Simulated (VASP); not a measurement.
# BaFeO3 (Pm-3m) in VASP: single point with r2SCAN+U

Aim: the single point of BaFeO3 with r2SCAN+U.

Everything below comes from runs of VASP 6.6.1. Logs are shortened: lines on timing, memory, paths and dates and some standing lists are left out, and cuts for length are marked.

## (1) The cell of the first run

It takes space group Pm-3m (No. 221, cubic). The conventional cell has a = 4.020 Å, b = 4.020 Å, c = 4.020 Å, α = 90.00°, β = 90.00°, γ = 90.00°. Within 3.7 Å of Ba (site symmetry m-3m) lie 12 O at 2.84 Å and 8 Fe at 3.48 Å. Within 2.7 Å of Fe (site symmetry m-3m) lie 6 O at 2.01 Å. O (site symmetry 4/mmm) has 2 Fe at 2.01 Å within 2.7 Å.

## (2) Single point, r2SCAN+U, collinear spin, ferromagnetic start

POSCAR

```
BaFeO3
1.0
    4.0200000000      0.0000000000      0.0000000000
    0.0000000000      4.0200000000      0.0000000000
    0.0000000000      0.0000000000      4.0200000000
Ba Fe O
1 1 3
Direct
    0.0000000000      0.0000000000      0.0000000000
    0.5000000000      0.5000000000      0.5000000000
    0.5000000000      0.5000000000      0.0000000000
    0.0000000000      0.5000000000      0.5000000000
    0.5000000000      0.0000000000      0.5000000000
```

INCAR.step1

```
  PREC = Accurate
  ENCUT = 520
  ISMEAR = 0
  SIGMA = 0.15
  LREAL = False
  LASPH = True
  NELM = 150
  ISPIN = 2
  MAGMOM = 0 3.5 0 0 0
  LMAXMIX = 4
  LDAU = True
  LDAUTYPE = 2
  LDAUL = -1 2 -1
  LDAUU = 0 6 0
  LDAUJ = 0 0 0
  NBANDS = 30
  GGA = PE
  ALGO = Normal
  EDIFF = 1E-4
  LWAVE = True
  LCHARG = False
```

INCAR.step2

```
  PREC = Accurate
  ENCUT = 520
  EDIFF = 1E-6
  ISMEAR = 0
  SIGMA = 0.15
  LREAL = False
  LASPH = True
  NELM = 150
  ALGO = Normal
  ISIF = 2
  LWAVE = False
  LCHARG = False
  ISPIN = 2
  MAGMOM = 0 3.5 0 0 0
  LORBIT = 11
  LMAXMIX = 4
  LDAU = True
  LDAUTYPE = 2
  LDAUL = -1 2 -1
  LDAUU = 0 6 0
  LDAUJ = 0 0 0
  LDAUPRINT = 1
  METAGGA = R2SCAN
  LMIXTAU = True
  NBANDS = 30
  ISTART = 1
```

KPOINTS

```
Automatic mesh
0
Gamma
  5 5 5
```

Potentials or basis: VASP PAW PBE potentials, release 64 (Ba_sv, Fe, O).

Started as:

```bash
$ cat potpaw_PBE.64/Ba_sv/POTCAR potpaw_PBE.64/Fe/POTCAR potpaw_PBE.64/O/POTCAR > POTCAR
$ cp INCAR.step1 INCAR
$ mpirun -np 1 vasp_std > vasp.out
$ cp INCAR.step2 INCAR
$ mpirun -np 1 vasp_std > vasp.out
```

OUTCAR:

```text
PREC = Accurate
   ENCUT = 520
   EDIFF = 1E-6
   ISMEAR = 0
   LREAL = False
   LASPH = True
   NELM = 150
   ISIF = 2
   ISPIN = 2
   LORBIT = 11
   METAGGA = R2SCAN
   ISTART = 1

 ion  position               nearest neighbor table
   1  0.000  0.000  0.000-   3 2.84   4 2.84   5 2.84   4 2.84   5 2.84   3 2.84   4 2.84   4 2.84
                             3 2.84   5 2.84   5 2.84   3 2.84   2 3.48   2 3.48   2 3.48   2 3.48
   2  0.500  0.500  0.500-   3 2.01   4 2.01   5 2.01   3 2.01   5 2.01   4 2.01   1 3.48   1 3.48
                             1 3.48   1 3.48   1 3.48   1 3.48   1 3.48   1 3.48
   3  0.500  0.500  0.000-   2 2.01   2 2.01   1 2.84   1 2.84   1 2.84   1 2.84
   4  0.000  0.500  0.500-   2 2.01   2 2.01   1 2.84   1 2.84   1 2.84   1 2.84
   5  0.500  0.000  0.500-   2 2.01   2 2.01   1 2.84   1 2.84   1 2.84   1 2.84

  LATTYP: Found a simple cubic cell.
 ALAT       =     4.0200000000

  Lattice vectors:

 A1 = (   4.0200000000,   0.0000000000,   0.0000000000)
 A2 = (   0.0000000000,   4.0200000000,   0.0000000000)
 A3 = (   0.0000000000,   0.0000000000,   4.0200000000)

Analysis of symmetry for initial positions (statically):
=====================================================================
 Subroutine PRICEL returns:
 Original cell was already a primitive cell.

 Routine SETGRP: Setting up the symmetry group for a
 simple cubic supercell.

 Subroutine GETGRP returns: Found 48 space group operations
 (whereof 48 operations were pure point group operations)
 out of a pool of 48 trial point group operations.

The static configuration has the point symmetry O_h .

Analysis of symmetry for dynamics (positions and initial velocities):
=====================================================================
 Subroutine PRICEL returns:
 Original cell was already a primitive cell.

 Routine SETGRP: Setting up the symmetry group for a
 simple cubic supercell.

 Subroutine GETGRP returns: Found 48 space group operations
 (whereof 48 operations were pure point group operations)
 out of a pool of 48 trial point group operations.

The dynamic configuration has the point symmetry O_h .

Analysis of structural, dynamic, and magnetic symmetry:
=====================================================================
 Subroutine PRICEL returns:
 Original cell was already a primitive cell.

 Routine SETGRP: Setting up the symmetry group for a
 simple cubic supercell.

 Subroutine GETGRP returns: Found 48 space group operations
 (whereof 48 operations were pure point group operations)
 out of a pool of 48 trial point group operations.

The overall configuration has the point symmetry O_h .

 Subroutine INISYM returns: Found 48 space group operations
 (whereof 48 operations are pure point group operations),
 and found     1 'primitive' translations

----------------------------------------------------------------------------------------

                                     Primitive cell

  volume of cell :      64.9648

  direct lattice vectors                    reciprocal lattice vectors
     4.020000000  0.000000000  0.000000000     0.248756219  0.000000000  0.000000000
     0.000000000  4.020000000  0.000000000     0.000000000  0.248756219  0.000000000
     0.000000000  0.000000000  4.020000000     0.000000000  0.000000000  0.248756219

  length of vectors
     4.020000000  4.020000000  4.020000000     0.248756219  0.248756219  0.248756219

  position of ions in fractional coordinates (direct lattice)
     0.000000000  0.000000000  0.000000000
     0.500000000  0.500000000  0.500000000
     0.500000000  0.500000000  0.000000000
     0.000000000  0.500000000  0.500000000
[... 86 lines left out ...]
     AMIX_MAG =   1.60;   BMIX_MAG =  1.00
  volume/ion in A,a.u.               =      12.99        87.68
  Fermi-wavevector in a.u.,A,eV,Ry     =   1.344672  2.541061 24.601267  1.808142
  Thomas-Fermi vector in A             =   2.472647
   LORBIT       =     11    0 simple, 1 ext, 2 COOP (PROOUT), +10 PAW based schemes
 LDA+U is selected, type is set to LDAUTYPE =  2
   angular momentum for each species LDAUL =    -1    2   -1
   U (eV)           for each species LDAUU =   0.0  6.0  0.0
   J (eV)           for each species LDAUJ =   0.0  0.0  0.0
   METAGGA = R2SCAN    functional components
   LHFCALC =     F    Hartree Fock is set to
   AEXX    =    0.0000 exact exchange contribution
   IVDW    =     0    specifies the selected vdW correction
   LEPSILON=     F    determine dielectric tensor
   LRPA    =     F    only Hartree local field effects (RPA)
 spin polarized calculation
 Gauss-broadening in eV      SIGMA  =   0.15
  energy-cutoff  :      520.00
  volume of cell :       64.96
 maximum number of plane-waves:      1767
 NGX is ok and might be reduce to    30
   NGX = 15   NGY = 15   NGZ = 15

atom =   2  type =  2  l = 2

 onsite density matrix

spin component  1

  0.9920  0.0000 -0.0000 -0.0000  0.0000
  0.0000  0.9920  0.0000 -0.0000  0.0000
 -0.0000  0.0000  1.0246 -0.0000  0.0000
 -0.0000 -0.0000 -0.0000  0.9920  0.0000
  0.0000  0.0000  0.0000  0.0000  1.0246

spin component  2

  0.0811 -0.0000 -0.0000  0.0000 -0.0000
 -0.0000  0.0811 -0.0000  0.0000 -0.0000
 -0.0000 -0.0000  0.2326  0.0000 -0.0000
  0.0000  0.0000  0.0000  0.0811 -0.0000
 -0.0000 -0.0000 -0.0000 -0.0000  0.2326

 occupancies and eigenvectors

  o =  0.0811  v =  0.0000  0.0000  0.0000  0.0000  0.0000  1.0000  0.0000  0.0000  0.0000  0.0000      0.0000  0.0000  0.0000  0.0000  0.0000  0.0000  0.0000  0.0000  0.0000  0.0000
  o =  0.0811  v =  0.0000  0.0000  0.0000  0.0000  0.0000  0.0000 -0.9999 -0.0000 -0.0107 -0.0000      0.0000  0.0000  0.0000  0.0000  0.0000  0.0000  0.0000  0.0000  0.0000  0.0000
  o =  0.0811  v =  0.0000  0.0000  0.0000  0.0000  0.0000  0.0000 -0.0107 -0.0000  0.9999 -0.0000      0.0000  0.0000  0.0000  0.0000  0.0000  0.0000  0.0000  0.0000  0.0000  0.0000
  o =  0.2326  v =  0.0000  0.0000  0.0000  0.0000  0.0000  0.0000 -0.0000  1.0000  0.0000  0.0068      0.0000  0.0000  0.0000  0.0000  0.0000  0.0000  0.0000  0.0000  0.0000  0.0000
  o =  0.2326  v =  0.0000  0.0000  0.0000  0.0000  0.0000  0.0000  0.0000  0.0068 -0.0000 -1.0000      0.0000  0.0000  0.0000  0.0000  0.0000  0.0000  0.0000  0.0000  0.0000  0.0000
  o =  0.9920  v =  0.0000  0.9989 -0.0000 -0.0479 -0.0000  0.0000  0.0000  0.0000  0.0000  0.0000      0.0000  0.0000  0.0000  0.0000  0.0000  0.0000  0.0000  0.0000  0.0000  0.0000
  o =  0.9920  v =  0.0000 -0.0479 -0.0000 -0.9989 -0.0000  0.0000  0.0000  0.0000  0.0000  0.0000      0.0000  0.0000  0.0000  0.0000  0.0000  0.0000  0.0000  0.0000  0.0000  0.0000
  o =  0.9920  v =  1.0000  0.0000  0.0000  0.0000  0.0000  0.0000  0.0000  0.0000  0.0000  0.0000      0.0000  0.0000  0.0000  0.0000  0.0000  0.0000  0.0000  0.0000  0.0000  0.0000
  o =  1.0246  v =  0.0000 -0.0000  0.0045  0.0000 -1.0000  0.0000  0.0000  0.0000  0.0000  0.0000      0.0000  0.0000  0.0000  0.0000  0.0000  0.0000  0.0000  0.0000  0.0000  0.0000
  o =  1.0246  v =  0.0000 -0.0000 -1.0000  0.0000 -0.0045  0.0000  0.0000  0.0000  0.0000  0.0000      0.0000  0.0000  0.0000  0.0000  0.0000  0.0000  0.0000  0.0000  0.0000  0.0000

 number of electron      35.9999990 magnetization       5.1558586

 Free energy of the ion-electron system (eV)
  ---------------------------------------------------
  ext. energy  EPLUGINS =         0.00000000
  ---------------------------------------------------
  free energy    TOTEN  =       -66.76335096 eV

  energy without entropy =      -66.74803621  energy(sigma->0) =      -66.75569359

 E-fermi :   2.1628     XC(G=0): -11.6726

 val. band max:        2.1129558302   @ k =   0.2000   0.0000   0.0000
 cond. band min:       2.3563636617   @ k =   0.0000   0.0000   0.0000
 fundamental gap:      0.2434078314
 Fermi energy:         2.1627857027

 spin component 1

 k-point     1 :       0.0000    0.0000    0.0000
  band No.  band energies     occupation
      1     -23.1136      1.00000
      2     -16.1296      1.00000
      3     -15.4528      1.00000
      4     -15.4528      1.00000
      5      -7.8831      1.00000
      6      -7.8831      1.00000
[... 319 lines left out ...]
     29      16.8007      0.00000
     30      17.7831      0.00000
 Fermi energy:         2.1627857027

 spin component 2

 k-point     1 :       0.0000    0.0000    0.0000
  band No.  band energies     occupation
      1     -23.1078      1.00000
      2     -15.6261      1.00000
      3     -14.5236      1.00000
      4     -14.5236      1.00000
      5      -7.8606      1.00000
      6      -7.8606      1.00000
[... 319 lines left out ...]
     29      17.6429      0.00000
     30      18.7069      0.00000

------------------------ aborting loop because EDIFF is reached ----------------------------------------

  FORCE on cell =-STRESS in cart. coord.  units (eV):
  Direction    XX          YY          ZZ          XY          YZ          ZX
  --------------------------------------------------------------------------------------
  -------------------------------------------------------------------------------------
  Total       -0.2135091     -0.2135091     -0.2135091     -0.0000000     -0.0000000      0.0000000
  in kB       -5.2656116     -5.2656116     -5.2656116     -0.0000000     -0.0000000      0.0000000
  external PRESSURE =      -5.2656116 kB  Pullay stress =       0.0000000 kB

 VOLUME and BASIS-vectors are now :
 -----------------------------------------------------------------------------
  energy-cutoff  :      520.00
  volume of cell :       64.96
      direct lattice vectors                 reciprocal lattice vectors
     4.020000000  0.000000000  0.000000000     0.248756219  0.000000000  0.000000000
     0.000000000  4.020000000  0.000000000     0.000000000  0.248756219  0.000000000
     0.000000000  0.000000000  4.020000000     0.000000000  0.000000000  0.248756219

 POSITION                                       TOTAL-FORCE (eV/Angst)
 -----------------------------------------------------------------------------------
      0.00000      0.00000      0.00000         0.000000      0.000000      0.000000
      2.01000      2.01000      2.01000         0.000000      0.000000      0.000000
      2.01000      2.01000      0.00000         0.000000      0.000000      0.000000
      0.00000      2.01000      2.01000         0.000000      0.000000      0.000000
      2.01000      0.00000      2.01000         0.000000      0.000000      0.000000
 -----------------------------------------------------------------------------------
    total drift:                                0.000000      0.000000     -0.000000

  FREE ENERGIE OF THE ION-ELECTRON SYSTEM (eV)
  ---------------------------------------------------
  free  energy   TOTEN  =       -66.7633509609 eV

  energy  without entropy=      -66.7480362130  energy(sigma->0) =      -66.75569359

 total charge

# of ion       s       p       d       tot
------------------------------------------
    1        2.018   5.666   0.289   7.973
    2        0.387   0.591   5.707   6.686
    3        1.570   3.430   0.000   5.000
    4        1.570   3.430   0.000   5.000
    5        1.570   3.430   0.000   5.000
--------------------------------------------------
tot          7.115  16.549   5.996  29.659

 magnetization (x)

# of ion       s       p       d       tot
------------------------------------------
    1       -0.001   0.002  -0.010  -0.009
    2        0.035   0.036   4.310   4.381
    3        0.012   0.224   0.000   0.236
    4        0.012   0.224   0.000   0.236
    5        0.012   0.224   0.000   0.236
--------------------------------------------------
tot          0.069   0.711   4.300   5.080
```

It took 2 min on 1 thread of Intel Xeon Platinum 8259CL at 2.50GHz (Skylake/Cascade Lake), shared host; peak memory 0.21 GiB.

What came out:

```
Free energy                                           : -66.7634 eV
Pressure                                              : -0.5 GPa
Net moment                                            : 5.16 μB per cell
Site moments                                          : Ba -0.01; Fe +4.38; O +0.24 μB
Valence electrons inside the program's atomic spheres : Ba 7.97; Fe 6.69; O 5.00
```

Levels at points of the mesh, in eV from the Fermi level:
Spin up:
```
           k point  band 17  band 18  band 19  band 20  band 21  band 22  band 23  band 24  band 25  band 26
(0.00, 0.00, 0.00)    -1.33    -1.33    -0.40    -0.40    -0.40     5.82     5.82     7.05     8.63     8.63
```
Spin down:
| k point | band 14 | band 15 | band 16 | band 17 | band 18 | band 19 |
| --- | --- | --- | --- | --- | --- | --- |
| (0.00, 0.00, 0.00) | 0.19 | 0.19 | 0.19 | 2.87 | 2.87 | 2.87 |

Eigenvalues of the final occupation matrices:
```
    site  spin  trace               eigenvalues
site 2 d     1   5.03  0.99 0.99 0.99 1.02 1.02
site 2 d     2   0.71  0.08 0.08 0.08 0.23 0.23
```

Caveat: the PAW data sets were made with another functional, which shifts forces and pressure a little; spin-orbit coupling is left out, which moves the levels of the heavy elements; a cell with one magnetic atom can't hold antiferromagnetic order, which such compounds often take. The state reached can hang on the start; a lower one may exist.
